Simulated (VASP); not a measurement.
# Ta2O5 (Cm) in VASP: notebook

Runs on Ta2O5. Level: r2SCAN. Tasks: single point, relaxation of cell and atoms.

Program: VASP 6.6.1. These are calculated values, not measurements. Logs are shortened: lines on timing, memory, paths and dates and some standing lists are left out, and cuts for length are marked.

## Step 1: The cell of the first run

Symmetry: Cm, No. 8, monoclinic system. Conventional cell: a = 12.646 Å, b = 6.989 Å, c = 7.149 Å, α = 90.00°, β = 121.84°, γ = 90.00°. Ta (site symmetry 1) has 7 O at 1.92 to 2.14 Å within 2.5 Å. Within 2.5 Å of Ta (site symmetry m) lie 7 O at 1.88 to 2.30 Å. Ta (site symmetry m) has 6 O at 1.87 to 2.13 Å within 2.5 Å. Within 2.5 Å of Ta (site symmetry m) lie 5 O at 1.85 to 2.02 Å. Within 2.6 Å of Ta (site symmetry m) lie 7 O at 1.95 to 2.26 Å. O (site symmetry m) has 3 Ta at 2.02 Å and 3 O at 2.33 to 2.36 Å within 2.7 Å. O (site symmetry m) has 2 Ta at 1.88 to 1.96 Å within 2.5 Å. O (site symmetry 1) has 3 Ta at 1.98 to 2.14 Å and 1 O at 2.36 Å within 2.6 Å.

## Step 2: Single point, r2SCAN

POSCAR

```
Ta2O5
1.0
    6.3230220436     -3.4943612528      0.0041204933
    6.3230220436      3.4943612528      0.0041204933
   -3.7748855222      0.0000000000      6.0707824318
Ta O
6 15
Direct
    0.7783278764      0.2502268215      0.9845547708
    0.7882257621      0.7882257621      0.0250630699
    0.2502268215      0.7783278764      0.9845547708
    0.7399476682      0.7399476682      0.4714353717
    0.3085687240      0.3085687240      0.5727234036
    0.2443601852      0.2443601852      0.9793590832
    0.9619848199      0.9619848199      0.0794045969
    0.8319763690      0.8319763690      0.3208541788
    0.6317216492      0.0937602438      0.6499050671
    0.8713652007      0.4553473682      0.9647464105
    0.5648750171      0.1638413118      0.0306908655
    0.7143190170      0.7143190170      0.7059795927
    0.8180968424      0.4283936108      0.2880466516
    0.4723969949      0.4723969949      0.8639867327
    0.2791005601      0.2791005601      0.2856695663
    0.4553473682      0.8713652007      0.9647464105
    0.1638413118      0.5648750171      0.0306908655
    0.4283936108      0.8180968424      0.2880466516
    0.0937602438      0.6317216492      0.6499050671
    0.1936349464      0.1936349464      0.6588256924
    0.0596756313      0.0596756313      0.8801468008
```

INCAR.step1

```
SYSTEM = Ta2O5
PREC = Accurate
ENCUT = 520
ISMEAR = 0
SIGMA = 0.02
LREAL = Auto
LASPH = .TRUE.
NELM = 60
NBANDS = 94
GGA = PE
ALGO = Normal
EDIFF = 1E-4
LWAVE = .TRUE.
LCHARG = .FALSE.
LUSENCCL = .FALSE.
```

INCAR.step2

```
SYSTEM = Ta2O5
PREC = Accurate
ENCUT = 520
EDIFF = 1E-6
ISMEAR = 0
SIGMA = 0.02
LREAL = Auto
LASPH = .TRUE.
NELM = 60
ALGO = Normal
ISIF = 2
LWAVE = .FALSE.
LCHARG = .FALSE.
METAGGA = R2SCAN
LMIXTAU = .TRUE.
NBANDS = 94
ISTART = 1
LUSENCCL = .FALSE.
```

KPOINTS

```
Automatic mesh
0
G
  4 4 4
  0 0 0
```

Potentials or basis: VASP PAW PBE potentials, release 64 (Ta_pv, O).

Run with:

```console
> cat potpaw_PBE.64/Ta_pv/POTCAR potpaw_PBE.64/O/POTCAR > POTCAR
> cp INCAR.step1 INCAR
> mpirun -np 1 vasp_std > vasp.out
> cp INCAR.step2 INCAR
> mpirun -np 1 vasp_std > vasp.out
```

OUTCAR:

```text
SYSTEM = Ta2O5
   PREC = Accurate
   ENCUT = 520
   EDIFF = 1E-6
   ISMEAR = 0
   LREAL = Auto
   LASPH = .TRUE.
   NELM = 60
   ISIF = 2
   METAGGA = R2SCAN
   ISTART = 1

 ion  position               nearest neighbor table
   1  0.778  0.250  0.985-  13 1.92  14 1.99  10 2.00  21 2.01   7 2.02  11 2.14   9 2.14   5 3.28
                             3 3.30   6 3.36   2 3.44
   2  0.788  0.788  0.025-   8 1.88  12 1.96  10 2.02  16 2.02   7 2.02  11 2.30  17 2.30   3 3.44
                             1 3.44   6 3.53   6 3.53   4 3.55
   3  0.250  0.778  0.985-  18 1.92  14 1.99  16 2.00  21 2.01   7 2.02  17 2.14  19 2.14   5 3.28
                             1 3.30   6 3.36   2 3.44
   4  0.740  0.740  0.471-  12 1.87  13 1.93  18 1.93   8 1.96   9 2.13  19 2.13   2 3.55   5 3.58
                             5 3.58
   5  0.309  0.309  0.573-  20 1.85  15 1.88  19 1.98   9 1.98  14 2.02   3 3.28   1 3.28   6 3.41
                             4 3.58   4 3.58
   6  0.244  0.244  0.979-  11 1.95  17 1.95  15 1.99  20 2.03  21 2.05  16 2.26  10 2.26   3 3.36
                             1 3.36   5 3.41   2 3.53   2 3.53
   7  0.962  0.962  0.079-   2 2.02   1 2.02   3 2.02
   8  0.832  0.832  0.321-   2 1.88   4 1.96
   9  0.632  0.094  0.650-   5 1.98   4 2.13   1 2.14
  10  0.871  0.455  0.965-   1 2.00   2 2.02   6 2.26
  11  0.565  0.164  0.031-   6 1.95   1 2.14   2 2.30
  12  0.714  0.714  0.706-   4 1.87   2 1.96
  13  0.818  0.428  0.288-   1 1.92   4 1.93
  14  0.472  0.472  0.864-   1 1.99   3 1.99   5 2.02
  15  0.279  0.279  0.286-   5 1.88   6 1.99
  16  0.455  0.871  0.965-   3 2.00   2 2.02   6 2.26
  17  0.164  0.565  0.031-   6 1.95   3 2.14   2 2.30
  18  0.428  0.818  0.288-   3 1.92   4 1.93
  19  0.094  0.632  0.650-   5 1.98   4 2.13   3 2.14
  20  0.194  0.194  0.659-   5 1.85   6 2.03
  21  0.060  0.060  0.880-   1 2.01   3 2.01   6 2.05

  LATTYP: Found a base centered monoclinic cell.
 ALAT       =    12.6460467724
 B/A-ratio  =     0.5526408870
 C/A-ratio  =     0.5652926562
 COS(beta)  =    -0.5274972290

  Lattice vectors:

 A1 = (   6.3230220436,  -3.4943612528,   0.0041204933)
 A2 = (   6.3230220436,   3.4943612528,   0.0041204933)
 A3 = (  -3.7748855222,   0.0000000000,   6.0707824318)

Analysis of symmetry for initial positions (statically):
=====================================================================
 Subroutine PRICEL returns:
 Original cell was already a primitive cell.

 Routine SETGRP: Setting up the symmetry group for a
 base centered monoclinic supercell.

 Subroutine GETGRP returns: Found  2 space group operations
 (whereof  2 operations were pure point group operations)
 out of a pool of  4 trial point group operations.

The static configuration has the point symmetry C_1h.

Analysis of symmetry for dynamics (positions and initial velocities):
=====================================================================
 Subroutine PRICEL returns:
 Original cell was already a primitive cell.

 Routine SETGRP: Setting up the symmetry group for a
 base centered monoclinic supercell.

 Subroutine GETGRP returns: Found  2 space group operations
 (whereof  2 operations were pure point group operations)
 out of a pool of  4 trial point group operations.

The dynamic configuration has the point symmetry C_1h.

 Subroutine INISYM returns: Found  2 space group operations
 (whereof  2 operations are pure point group operations),
 and found     1 'primitive' translations

----------------------------------------------------------------------------------------

                                     Primitive cell

  volume of cell :     268.3756

  direct lattice vectors                    reciprocal lattice vectors
     6.323022044 -3.494361253  0.004120493     0.079044082 -0.143087667  0.049150561
     6.323022044  3.494361253  0.004120493     0.079044082  0.143087667  0.049150561
    -3.774885522  0.000000000  6.070782432    -0.000107301  0.000000000  0.164656692

  length of vectors
[... 49 lines left out ...]
   METAGGA = R2SCAN    functional components
   LHFCALC =     F    Hartree Fock is set to
   AEXX    =    0.0000 exact exchange contribution
   IVDW    =     0    specifies the selected vdW correction
   LEPSILON=     F    determine dielectric tensor
   LRPA    =     F    only Hartree local field effects (RPA)
 non-spin polarized calculation
 Gauss-broadening in eV      SIGMA  =   0.02
  energy-cutoff  :      520.00
  volume of cell :      268.38
 maximum number of plane-waves:      7240
 NGX is ok and might be reduce to    54
   NGX = 27   NGY = 27   NGZ = 27

 number of electron     156.0000006 magnetization

 Free energy of the ion-electron system (eV)
  ---------------------------------------------------
  ext. energy  EPLUGINS =         0.00000000
  ---------------------------------------------------
  free energy    TOTEN  =      -444.68966935 eV

  energy without entropy =     -444.68966935  energy(sigma->0) =     -444.68966935

 E-fermi :   1.0762     XC(G=0): -11.0400

 val. band max:        0.8664570315   @ k =   0.5000   0.5000   0.2500
 cond. band min:       4.4948922019   @ k =  -0.2500   0.2500   0.5000
 fundamental gap:      3.6284351704
 Fermi energy:         1.0761582781

 k-point     1 :       0.0000    0.0000    0.0000
  band No.  band energies     occupation
      1     -34.7924      2.00000
      2     -34.6044      2.00000
      3     -34.5966      2.00000
      4     -34.5879      2.00000
      5     -34.5400      2.00000
      6     -34.4960      2.00000
[... 82 lines left out ...]
     89       6.5601      0.00000
     90       6.6806      0.00000

 k-point     2 :       0.2500    0.0000    0.0000
  band No.  band energies     occupation
      1     -34.7568      2.00000
      2     -34.6138      2.00000
      3     -34.5913      2.00000
      4     -34.5809      2.00000
      5     -34.5301      2.00000
      6     -34.4818      2.00000
[... 2035 lines left out ...]
     89       6.5658      0.00000
     90       6.6472      0.00000

 k-point    24 :       0.5000    0.5000    0.5000
  band No.  band energies     occupation
      1     -34.7814      2.00000
      2     -34.6026      2.00000
      3     -34.5842      2.00000
      4     -34.5362      2.00000
      5     -34.4903      2.00000
      6     -34.4521      2.00000
[... 82 lines left out ...]
     89       6.4492      0.00000
     90       6.6622      0.00000
 [bands above 90 left out]

------------------------ aborting loop because EDIFF is reached ----------------------------------------

  FORCE on cell =-STRESS in cart. coord.  units (eV):
  Direction    XX          YY          ZZ          XY          YZ          ZX
  --------------------------------------------------------------------------------------
  -------------------------------------------------------------------------------------
  Total        2.5770594      2.5033295      2.4802264      0.0000000      0.0000000     -0.3483883
  in kB       15.3848019     14.9446414     14.8067181      0.0000000      0.0000000     -2.0798453
  external PRESSURE =      15.0453872 kB  Pullay stress =       0.0000000 kB

 VOLUME and BASIS-vectors are now :
 -----------------------------------------------------------------------------
  energy-cutoff  :      520.00
  volume of cell :      268.38
      direct lattice vectors                 reciprocal lattice vectors
     6.323022044 -3.494361253  0.004120493     0.079044082 -0.143087667  0.049150561
     6.323022044  3.494361253  0.004120493     0.079044082  0.143087667  0.049150561
    -3.774885522  0.000000000  6.070782432    -0.000107301  0.000000000  0.164656692

 POSITION                                       TOTAL-FORCE (eV/Angst)
 -----------------------------------------------------------------------------------
      2.78699     -1.84538      5.98126        -0.044397      0.003475     -0.034870
      9.87333      0.00000      0.15865         0.017383     -0.000000     -0.039433
      2.78699      1.84538      5.98126        -0.044397     -0.003475     -0.034870
      7.57780      0.00000      2.86808         0.087084     -0.000000      0.031553
      1.74021      0.00000      3.47942         0.070734     -0.000000     -0.073014
     -0.60678      0.00000      5.94749        -0.048483     -0.000000     -0.020055
[... 13 lines left out ...]
     -0.03828      0.00000      4.00118        -0.187412     -0.000000      0.005291
     -2.56779      0.00000      5.34367         0.021613     -0.000000     -0.053214
 -----------------------------------------------------------------------------------
    total drift:                               -0.004679      0.000000      0.020401

  FREE ENERGIE OF THE ION-ELECTRON SYSTEM (eV)
  ---------------------------------------------------
  free  energy   TOTEN  =      -444.6896693544 eV

  energy  without entropy=     -444.6896693544  energy(sigma->0) =     -444.68966935
```

Wall time 9.7 min (1 × NVIDIA H100 80GB with 1 thread of AMD EPYC 7R13 (Zen 3), shared host); peak memory 1.6 GiB.

Results:

- Free energy: -444.6897 eV
- Pressure: 1.5 GPa
- Largest force: 0.187 eV/Å
- Band gap on the k mesh: 3.63 eV, indirect (least direct gap 3.66 eV)

Forces on the atoms (eV/Å):
```
Ta  -0.044  0.003 -0.035
Ta   0.017  0.000 -0.039
Ta  -0.044 -0.003 -0.035
Ta   0.087  0.000  0.032
Ta   0.071  0.000 -0.073
Ta  -0.048  0.000 -0.020
O   -0.001  0.000  0.044
O    0.042  0.000  0.086
O    0.024 -0.073  0.012
O    0.026 -0.015 -0.019
O    0.039 -0.048  0.024
O   -0.105  0.000  0.047
O   -0.023 -0.046  0.054
O    0.020  0.000 -0.002
O    0.039  0.000 -0.098
O    0.026  0.015 -0.019
O    0.039  0.048  0.024
O   -0.023  0.046  0.054
O    0.024  0.073  0.012
O   -0.187  0.000  0.005
O    0.022  0.000 -0.053
```

Caveat: the PAW data sets were made with another functional, which shifts forces and pressure a little; spin-orbit coupling is left out, which moves the levels of the heavy elements. A k mesh can miss the band edges.

## Step 3: Single point, r2SCAN

POSCAR is that of step 2.

INCAR.step1

```
PREC = Accurate
ENCUT = 520
ISMEAR = 0
SIGMA = 0.02
LREAL = Auto
LASPH = True
NELM = 100
NBANDS = 94
GGA = PE
ALGO = Normal
EDIFF = 1E-4
LWAVE = True
LCHARG = False
LUSENCCL = False
```

INCAR.step2

```
PREC = Accurate
ENCUT = 520
EDIFF = 1E-6
ISMEAR = 0
SIGMA = 0.02
LREAL = Auto
LASPH = True
NELM = 100
ALGO = Normal
ISIF = 2
LWAVE = False
LCHARG = False
METAGGA = R2SCAN
LMIXTAU = True
NBANDS = 94
ISTART = 1
LUSENCCL = False
```

KPOINTS

```
Automatic mesh
0
Gamma
  4 4 4
```

Potentials or basis: VASP PAW PBE potentials, release 64 (Ta_pv, O).

Run with:

```console
> cat potpaw_PBE.64/Ta_pv/POTCAR potpaw_PBE.64/O/POTCAR > POTCAR
> cp INCAR.step1 INCAR
> mpirun -np 1 vasp_std > vasp.out
> cp INCAR.step2 INCAR
> mpirun -np 1 vasp_std > vasp.out
```

Wall time 9.2 min (1 × NVIDIA H100 80GB with 1 thread of AMD EPYC 7R13 (Zen 3), shared host); peak memory 1.6 GiB.

Results (log left out):

```yaml
Free_energy: -444.6897 eV
Pressure: 1.5 GPa
Largest_force: 0.187 eV/Å
Band_gap_on_the_k_mesh: 3.63 eV, indirect (least direct gap 3.66 eV)
```

Forces on the atoms (eV/Å):
```
Ta  -0.044  0.003 -0.035
Ta   0.017  0.000 -0.039
Ta  -0.044 -0.003 -0.035
Ta   0.087  0.000  0.032
Ta   0.071  0.000 -0.073
Ta  -0.048  0.000 -0.020
O   -0.001  0.000  0.044
O    0.042  0.000  0.086
O    0.024 -0.073  0.012
O    0.026 -0.015 -0.019
O    0.039 -0.048  0.024
O   -0.105  0.000  0.047
O   -0.023 -0.046  0.054
O    0.020  0.000 -0.002
O    0.039  0.000 -0.098
O    0.026  0.015 -0.019
O    0.039  0.048  0.024
O   -0.023  0.046  0.054
O    0.024  0.073  0.012
O   -0.187  0.000  0.005
O    0.022  0.000 -0.053
```

Stress tensor (GPa, compression positive):
```
 1.54  0.00 -0.21
 0.00  1.49  0.00
-0.21  0.00  1.48
```

Levels at points of the mesh, in eV from the valence-band top:
| k point | band 76 | band 77 | band 78 | band 79 | band 80 | band 81 |
| --- | --- | --- | --- | --- | --- | --- |
| (0.00, 0.00, 0.00) | -0.44 | -0.26 | -0.08 | 3.80 | 3.96 | 4.33 |
| (0.50, 0.00, 0.00) | -0.38 | -0.35 | -0.22 | 3.76 | 4.19 | 4.33 |
| (0.50, 0.50, 0.00) | -0.42 | -0.20 | -0.04 | 3.83 | 3.99 | 4.52 |
| (0.00, 0.00, 0.50) | -0.19 | -0.12 | -0.05 | 3.67 | 4.21 | 4.29 |
| (0.50, 0.00, 0.50) | -0.26 | -0.15 | -0.03 | 3.66 | 4.02 | 4.45 |
| (0.50, 0.50, 0.50) | -0.22 | -0.12 | -0.06 | 4.02 | 4.13 | 4.18 |

Caveat: the PAW data sets were made with another functional, which shifts forces and pressure a little; spin-orbit coupling is left out, which moves the levels of the heavy elements.

(Continued in part 2 of 2.)
